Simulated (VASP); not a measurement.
# TeAs (I4mm) in VASP: further runs

Runs on TeAs. Level: PBEsol+D3(BJ). Tasks: single point.

All numbers are computed with VASP 6.6.1; they aren't measurements. Logs are shortened: lines on timing, memory, paths and dates and some standing lists are left out, and cuts for length are marked.

**1. The cell of the first run**

It takes space group I4mm (No. 107, tetragonal). Conventional cell: a = 4.083 Å, b = 4.083 Å, c = 5.775 Å, α = 90.00°, β = 90.00°, γ = 90.00°. Within 3.2 Å of Te (site symmetry 4mm) lie 5 As at 2.39 to 2.93 Å. As (site symmetry 4mm) has 5 Te at 2.39 to 2.93 Å within 3.2 Å.

**2. Single point, PBEsol+D3(BJ)**

File INCAR:

```
SYSTEM = TeAs
PREC = Accurate
ENCUT = 500
EDIFF = 1E-6
ISMEAR = 0
SIGMA = 0.15
LREAL = .FALSE.
LASPH = .TRUE.
NELM = 120
ALGO = Normal
ISIF = 2
LWAVE = .FALSE.
LCHARG = .FALSE.
GGA = PS
IVDW = 12
NBANDS = 12
GGA_COMPAT = .FALSE.
```

File KPOINTS:

```
regular mesh
0
G
  18 18 18
  0 0 0
```

File POSCAR:

```
TeAs
1.0
    0.0000000000      2.8874411427      2.8874411427
    2.8874411427      0.0000000000      2.8874411427
    2.8874411427      2.8874411427      0.0000000000
Te As
1 1
Direct
    0.5865818514      0.5865818514      0.4134181486
    0.0000000000      0.0000000000      0.0000000000
```

Potentials or basis: VASP PAW PBE potentials, release 64 (Te, As).

Started as:

```
$ cat potpaw_PBE.64/Te/POTCAR potpaw_PBE.64/As/POTCAR > POTCAR
$ mpirun -np 1 vasp_std > vasp.out
```

OUTCAR:

```text
SYSTEM = TeAs
   PREC = Accurate
   ENCUT = 500
   EDIFF = 1E-6
   ISMEAR = 0
   LREAL = .FALSE.
   LASPH = .TRUE.
   NELM = 120
   ISIF = 2
   GGA = PS
   IVDW = 12
 IVDW          = 12

 ion  position               nearest neighbor table
   1  0.587  0.587  0.413-   2 2.39   2 2.93   2 2.93   2 2.93   2 2.93
   2  0.000  0.000  0.000-   1 2.39   1 2.93   1 2.93   1 2.93   1 2.93

  LATTYP: Found a face centered cubic cell.
 ALAT       =     5.7748822854

  Lattice vectors:

 A1 = (   0.0000000000,   2.8874411427,   2.8874411427)
 A2 = (   2.8874411427,   0.0000000000,   2.8874411427)
 A3 = (   2.8874411427,   2.8874411427,   0.0000000000)

Analysis of symmetry for initial positions (statically):
=====================================================================
 Subroutine PRICEL returns:
 Original cell was already a primitive cell.

 Routine SETGRP: Setting up the symmetry group for a
 face centered cubic supercell.

 Subroutine GETGRP returns: Found  8 space group operations
 (whereof  8 operations were pure point group operations)
 out of a pool of 48 trial point group operations.

The static configuration has the point symmetry C_4v.

Analysis of symmetry for dynamics (positions and initial velocities):
=====================================================================
 Subroutine PRICEL returns:
 Original cell was already a primitive cell.

 Routine SETGRP: Setting up the symmetry group for a
 face centered cubic supercell.

 Subroutine GETGRP returns: Found  8 space group operations
 (whereof  8 operations were pure point group operations)
 out of a pool of 48 trial point group operations.

The dynamic configuration has the point symmetry C_4v.

 Subroutine INISYM returns: Found  8 space group operations
 (whereof  8 operations are pure point group operations),
 and found     1 'primitive' translations

----------------------------------------------------------------------------------------

                                     Primitive cell

  volume of cell :      48.1470

  direct lattice vectors                    reciprocal lattice vectors
     0.000000000  2.887441143  2.887441143    -0.173163703  0.173163703  0.173163703
     2.887441143  0.000000000  2.887441143     0.173163703 -0.173163703  0.173163703
     2.887441143  2.887441143  0.000000000     0.173163703  0.173163703 -0.173163703

  length of vectors
     4.083458425  4.083458425  4.083458425     0.299928331  0.299928331  0.299928331

  position of ions in fractional coordinates (direct lattice)
     0.586581851  0.586581851  0.413418149
     0.000000000  0.000000000  0.000000000

  ion indices of the primitive-cell ions
   primitive index   ion index
                 1           1
                 2           2

----------------------------------------------------------------------------------------

 KPOINTS: regular mesh

Automatic generation of k-mesh.
 Grid dimensions read from file:
 generate k-points for:   18   18   18

 Generating k-lattice:

  Cartesian coordinates                     Fractional coordinates (reciprocal lattice)
    -0.009620206  0.009620206  0.009620206     0.055555556  0.000000000  0.000000000
     0.009620206 -0.009620206  0.009620206     0.000000000  0.055555556  0.000000000
     0.009620206  0.009620206 -0.009620206     0.000000000  0.000000000  0.055555556

  Length of vectors
     0.016662685  0.016662685  0.016662685

  Shift w.r.t. Gamma in fractional coordinates (k-lattice)
     0.000000000  0.000000000  0.000000000

 Subroutine IBZKPT returns following result:
 ===========================================

 Found    480 irreducible k-points:

 Following reciprocal coordinates:
            Coordinates               Weight
  0.000000  0.000000  0.000000      1.000000
  0.055556  0.000000  0.000000      8.000000
  0.111111  0.000000  0.000000      8.000000
  0.166667  0.000000  0.000000      8.000000
  0.222222  0.000000  0.000000      8.000000
  0.277778  0.000000  0.000000      8.000000
[... 16 lines left out ...]
  0.388889  0.055556  0.000000      8.000000
  0.000000  0.388889  0.055556     16.000000
 [... further k-points ...]
   k-points           NKPTS =    480   k-points in BZ     NKDIM =    480   number of bands    NBANDS=     12
   number of dos      NEDOS =    301   number of ions     NIONS =      2
   total plane-waves  NPLWV =  27000
   dimension x,y,z NGX =    30 NGY =   30 NGZ =   30
   dimension x,y,z NGXF=    60 NGYF=   60 NGZF=   60
   ions per type =               1   1
   NGX,Y,Z   is equivalent  to a cutoff of  12.21, 12.21, 12.21 a.u.
   NGXF,Y,Z  is equivalent  to a cutoff of  24.43, 24.43, 24.43 a.u.
 SYSTEM =  TeAs
   PREC   = accura    normal or accurate (medium, high low for compatibility)
   ISTART =      0    job   : 0-new  1-cont  2-samecut
   ICHARG =      2    charge: 1-file 2-atom 10-const
   ISPIN  =      1    spin polarized calculation?
   LNONCOLLINEAR =      F non collinear calculations
   LSORBIT =      F    spin-orbit coupling
   LASPH  =      T    aspherical Exc in radial PAW
   ENCUT  =  500.0 eV  36.75 Ry    6.06 a.u.   7.45  7.45  7.45*2*pi/ulx,y,z
   NELM   =    120;   NELMIN=  2; NELMDL= -5     # of ELM steps
   EDIFF  = 0.1E-05   stopping-criterion for ELM
   LREAL  =      F    real-space projection
   EDIFFG = 0.1E-04   stopping-criterion for IOM
   NSW    =      0    number of steps for IOM
   IBRION =     -1    ionic relax: 0-MD 1-quasi-New 2-CG
   NFREE  =      0    steps in history (QN), initial steepest desc. (CG)
   ISIF   =      2    stress and relaxation
   ISYM   =      2    0-nonsym 1-usesym 2-fastsym
   POTIM  = 0.5000    time-step for ionic-motion
   TEBEG  =    0.0;   TEEND  =   0.0 temperature during run
   PSTRESS=    0.0 pullay stress
   NELECT =      11.0000    total number of electrons
   NUPDOWN=      -1.0000    fix difference up-down
   EMIN   =  10.00;   EMAX   =-10.00  energy-range for DOS
   EFERMI =   0.00;   METHOD = LEGACY
   ISMEAR =     0;   SIGMA  =   0.15  broadening in eV -4-tet -1-fermi 0-gaus
   EFERMI_NEDOS =   21; number of points for ismear=-14 and -15
   IALGO  =     38    algorithm
   IMIX   =      4    mixing-type and parameters
     AMIX     =   0.40;   BMIX     =  1.00
     AMIX_MAG =   1.60;   BMIX_MAG =  1.00
  volume/ion in A,a.u.               =      24.07       162.46
  Fermi-wavevector in a.u.,A,eV,Ry     =   1.000805  1.891246 13.627727  1.001610
  Thomas-Fermi vector in A             =   2.133185
   LORBIT       =      0    0 simple, 1 ext, 2 COOP (PROOUT), +10 PAW based schemes
   GGA     = PS    functional components
   LHFCALC =     F    Hartree Fock is set to
   AEXX    =    0.0000 exact exchange contribution
   IVDW    =    12    specifies the selected vdW correction
   LEPSILON=     F    determine dielectric tensor
   LRPA    =     F    only Hartree local field effects (RPA)
 non-spin polarized calculation
 Gauss-broadening in eV      SIGMA  =   0.15
  energy-cutoff  :      500.00
  volume of cell :       48.15
 maximum number of plane-waves:      1243
 NGX is ok and might be reduce to    30
   NGX = 15   NGY = 15   NGZ = 15

 number of electron      10.9999999 magnetization

 Free energy of the ion-electron system (eV)
  ---------------------------------------------------
  ext. energy  EPLUGINS =         0.00000000
  ---------------------------------------------------
  free energy    TOTEN  =        -7.81410975 eV

  energy without entropy =       -7.79827847  energy(sigma->0) =       -7.80619411

 E-fermi :   7.6923     XC(G=0): -10.2166

 val. band max:        7.6900052424   @ k =   0.3889   0.1111  -0.3333
 cond. band min:       7.6926920574   @ k =   0.3333   0.0556   0.3889
 fundamental gap:      0.0026868150
 Fermi energy:         7.6923439576

 k-point     1 :       0.0000    0.0000    0.0000
  band No.  band energies     occupation
      1      -7.9920      2.00000
      2       0.9766      2.00000
      3       3.5375      2.00000
      4       4.9889      2.00000
      5       4.9889      2.00000
      6       8.2181      0.00000
      7       8.2181      0.00000
      8      10.7142      0.00000
      9      12.3023      0.00000
     10      13.3191      0.00000
     11      13.3191      0.00000
     12      14.4101      0.00000

 k-point     2 :       0.0556    0.0000    0.0000
  band No.  band energies     occupation
      1      -7.9574      2.00000
      2       0.7990      2.00000
      3       3.5783      2.00000
      4       4.9784      2.00000
      5       5.0259      2.00000
      6       8.1842      0.00000
      7       8.2242      0.00000
      8      10.5727      0.00000
      9      12.3132      0.00000
     10      13.0605      0.00000
     11      13.1382      0.00000
     12      14.7814      0.00000

 k-point     3 :       0.1111    0.0000    0.0000
  band No.  band energies     occupation
      1      -7.8541      2.00000
      2       0.3367      2.00000
      3       3.6558      2.00000
      4       4.9509      2.00000
      5       5.1169      2.00000
      6       8.0747      0.00031
      7       8.2328      0.00000
      8      10.2233      0.00000
      9      12.2910      0.00000
     10      12.7816      0.00000
     11      12.9410      0.00000
     12      15.4396      0.00000
[... 286 lines left out ...]
 k-point    23 :       0.3889    0.0556    0.0000
  band No.  band energies     occupation
      1      -6.5514      2.00000
      2      -2.8643      2.00000
      3       3.7849      2.00000
      4       4.4771      2.00000
      5       5.3107      2.00000
      6       7.3766      1.99709
      7       7.4305      1.98642
      8       8.7107      0.00000
      9      13.4103      0.00000
     10      14.7551      0.00000
     11      15.3185      0.00000
     12      18.2238      0.00000

 k-point    24 :       0.0000    0.3889    0.0556
  band No.  band energies     occupation
      1      -6.5841      2.00000
      2      -2.7699      2.00000
      3       3.4802      2.00000
      4       4.7506      2.00000
      5       5.3740      2.00000
      6       6.8747      2.00000
      7       7.7938      0.33861
      8       8.7637      0.00000
      9      13.1324      0.00000
     10      14.8678      0.00000
     11      15.5051      0.00000
     12      18.3280      0.00000

 [... further k-points ...]

------------------------ aborting loop because EDIFF is reached ----------------------------------------

 Edisp (eV)   -0.88783

 E8    (eV) :    -0.5888

  FORCE on cell =-STRESS in cart. coord.  units (eV):
  Direction    XX          YY          ZZ          XY          YZ          ZX
  --------------------------------------------------------------------------------------
  -------------------------------------------------------------------------------------
  Total       1.67587     1.67587     4.80219     0.00000     0.00000    -0.00000
  in kB      55.76746    55.76746   159.80126     0.00000     0.00000    -0.00000
  external pressure =       90.45 kB  Pullay stress =        0.00 kB

 VOLUME and BASIS-vectors are now :
 -----------------------------------------------------------------------------
  energy-cutoff  :      500.00
  volume of cell :       48.15
      direct lattice vectors                 reciprocal lattice vectors
     0.000000000  2.887441143  2.887441143    -0.173163703  0.173163703  0.173163703
     2.887441143  0.000000000  2.887441143     0.173163703 -0.173163703  0.173163703
     2.887441143  2.887441143  0.000000000     0.173163703  0.173163703 -0.173163703

 POSITION                                       TOTAL-FORCE (eV/Angst)
 -----------------------------------------------------------------------------------
      2.88744      2.88744      3.38744         0.000000      0.000000     -3.089399
      0.00000      0.00000      0.00000         0.000000      0.000000      3.089399
 -----------------------------------------------------------------------------------
    total drift:                                0.000001      0.000001     -0.000182

  FREE ENERGIE OF THE ION-ELECTRON SYSTEM (eV)
  ---------------------------------------------------
  free  energy   TOTEN  =        -8.7019413562 eV

  energy  without entropy=       -8.6861100837  energy(sigma->0) =       -8.69402572
```

Run time: 4.5 min. Hardware: 1 thread of Intel Xeon 8259CL, shared host; peak memory 0.42 GiB.

Results:

```yaml
Free_energy: -8.7019 eV
Pressure: 9.0 GPa
Largest_force: 3.089 eV/Å
Band_gap_on_the_k_mesh: zero (an odd number of electrons rules out a gap without spin polarisation)
Dispersion_energy_per_atom: -0.444 eV
```

Forces in eV/Å, atoms in the order of the input:
```
Te   0.000  0.000 -3.089
As   0.000  0.000  3.089
```

Caveat: the cell differs from its parent crystal (all Te atoms moved -0.500 Å, as atom 1 towards its neighbour atom 2 (As) at 2.887 Å); the cell stands under pressure; the PAW data sets were made with another functional, which shifts forces and pressure a little; spin-orbit coupling is left out, which moves the levels of the heavy elements.

**3. Single point, PBEsol+D3(BJ)**

File INCAR:

```
ALGO = Normal
EDIFF = 1E-6
ENCUT = 500
GGA = PS
GGA_COMPAT = F
ISIF = 2
ISMEAR = 0
IVDW = 12
LASPH = T
LCHARG = F
LREAL = F
LWAVE = F
NBANDS = 12
NELM = 120
PREC = Accurate
SIGMA = 0.15
```

File KPOINTS:

```
k-points
0
Gamma
  18 18 18
```

Edit POSCAR of step 2 so:

```diff
@@ -8,3 +8,3 @@
 Direct
-    0.5865818514      0.5865818514      0.4134181486
+    0.4350636114      0.4350636114      0.5649363886
     0.0000000000      0.0000000000      0.0000000000
```

Potentials or basis: VASP PAW PBE potentials, release 64 (Te, As).

Started as:

```
$ cat potpaw_PBE.64/Te/POTCAR potpaw_PBE.64/As/POTCAR > POTCAR
$ mpirun -np 1 vasp_std > vasp.out
```

It took 3.6 min on 1 thread of Intel Xeon 8259CL, shared host; peak memory 0.42 GiB.

Results (log left out):

| Property | Result |
| --- | --- |
| Free energy | -9.0185 eV |
| Pressure | 5.2 GPa |
| Largest force | 1.999 eV/Å |
| Band gap on the k mesh | zero (an odd number of electrons rules out a gap without spin polarisation) |
| Dispersion energy per atom | -0.444 eV |

Forces in eV/Å, atoms in the order of the input:
```
Te   0.000  0.000  1.999
As   0.000  0.000 -1.999
```

Stress tensor (GPa, compression positive):
```
3.74 0.00 0.00
0.00 3.74 0.00
0.00 0.00 8.26
```

Levels at points of the mesh, in eV from the Fermi level:
| k point | band 1 | band 2 | band 3 | band 4 | band 5 | band 6 | band 7 | band 8 | band 9 | band 10 |
| --- | --- | --- | --- | --- | --- | --- | --- | --- | --- | --- |
| (0.00, 0.00, 0.00) | -15.45 | -6.78 | -3.75 | -2.84 | -2.84 | 1.15 | 1.15 | 2.68 | 4.56 | 5.24 |
| (0.50, 0.00, 0.00) | -13.30 | -11.53 | -3.47 | -2.51 | -2.07 | -1.32 | -0.47 | -0.10 | 7.52 | 9.22 |
| (0.50, 0.50, 0.00) | -12.44 | -11.16 | -6.51 | -5.19 | -5.19 | 1.42 | 4.30 | 4.30 | 6.65 | 9.22 |
| (0.00, 0.50, 0.50) | -13.12 | -9.65 | -7.42 | -5.27 | -4.92 | 0.31 | 4.74 | 5.09 | 6.03 | 8.95 |

Caveat: the cell differs from its parent crystal (all Te atoms moved +0.375 Å, as atom 1 towards its neighbour atom 2 (As) at 2.887 Å); the cell stands under pressure; the PAW data sets were made with another functional, which shifts forces and pressure a little; spin-orbit coupling is left out, which moves the levels of the heavy elements.

**4. Single point, PBEsol+D3(BJ)**

File INCAR:

```
SYSTEM = TeAs
ALGO = Normal
EDIFF = 1E-6
ENCUT = 500
GGA = PS
GGA_COMPAT = .FALSE.
ISIF = 2
ISMEAR = 0
IVDW = 12
LASPH = .TRUE.
LCHARG = .FALSE.
LREAL = .FALSE.
LWAVE = .FALSE.
NBANDS = 12
NELM = 120
PREC = Accurate
SIGMA = 0.15
```

File KPOINTS:

```
k-points
0
G
  18 18 18
  0 0 0
```

Edit POSCAR of step 3 so:

```diff
@@ -8,3 +8,3 @@
 Direct
-    0.4350636114      0.4350636114      0.5649363886
+    0.5432909257      0.5432909257      0.4567090743
     0.0000000000      0.0000000000      0.0000000000
```

Started as:

```
$ cat potpaw_PBE.64/Te/POTCAR potpaw_PBE.64/As/POTCAR > POTCAR
$ mpirun -np 1 vasp_std > vasp.out
```

It took 4.1 min on 1 thread of Intel Xeon 8259CL, shared host; peak memory 0.42 GiB.

The run converged. Its results:

| Property | Result |
| --- | --- |
| Free energy | -9.2197 eV |
| Pressure | 2.2 GPa |
| Largest force | 1.257 eV/Å |
| Band gap on the k mesh | zero (an odd number of electrons rules out a gap without spin polarisation) |
| Dispersion energy per atom | -0.444 eV |

Forces in eV/Å, atoms in the order of the input:
```
Te   0.000  0.000 -1.257
As   0.000  0.000  1.257
```

Stress tensor (GPa, compression positive):
```
1.46 0.00 0.00
0.00 1.46 0.00
0.00 0.00 3.80
```

Levels at points of the mesh, in eV from the Fermi level:
```csv
k point,band 1,band 2,band 3,band 4,band 5,band 6,band 7,band 8,band 9,band 10
"(0.00, 0.00, 0.00)",-15.16,-6.70,-3.25,-2.82,-2.82,1.82,1.82,2.57,4.64,5.00
"(0.50, 0.00, 0.00)",-12.80,-11.59,-2.86,-2.19,-1.69,-1.36,-0.66,-0.39,7.99,9.20
"(0.50, 0.50, 0.00)",-12.39,-10.36,-6.78,-5.02,-5.02,1.57,4.40,4.40,6.50,9.27
"(0.00, 0.50, 0.50)",-12.69,-9.60,-7.26,-5.06,-4.90,1.01,4.59,4.82,6.22,9.16
```

Caveat: the cell differs from its parent crystal (all Te atoms moved -0.250 Å, as atom 1 towards its neighbour atom 2 (As) at 2.887 Å); the PAW data sets were made with another functional, which shifts forces and pressure a little; spin-orbit coupling is left out, which moves the levels of the heavy elements.

**5. The runs side by side**

```csv
cell,gap on the mesh (eV),pressure (GPa),largest force (eV/Å)
"as given, atomic positions A",none,9.0,3.09
"as given, atomic positions B",none,5.2,2.00
"as given, atomic positions C",none,2.2,1.26
```

Alike in all rows: task single point; level PBEsol+D3(BJ); potentials or basis VASP PAW PBE potentials, release 64 (Te, As); no spin polarisation; k mesh 18 × 18 × 18; cutoff (eV) 500; smearing gaussian 0.15 eV.

Caveats: the PAW data sets were made with another functional, which shifts forces and pressure a little; spin-orbit coupling is left out, which moves the levels of the heavy elements; the cell stands under pressure (at least some runs).

Absolute energies hang on the potentials; compare differences alone.
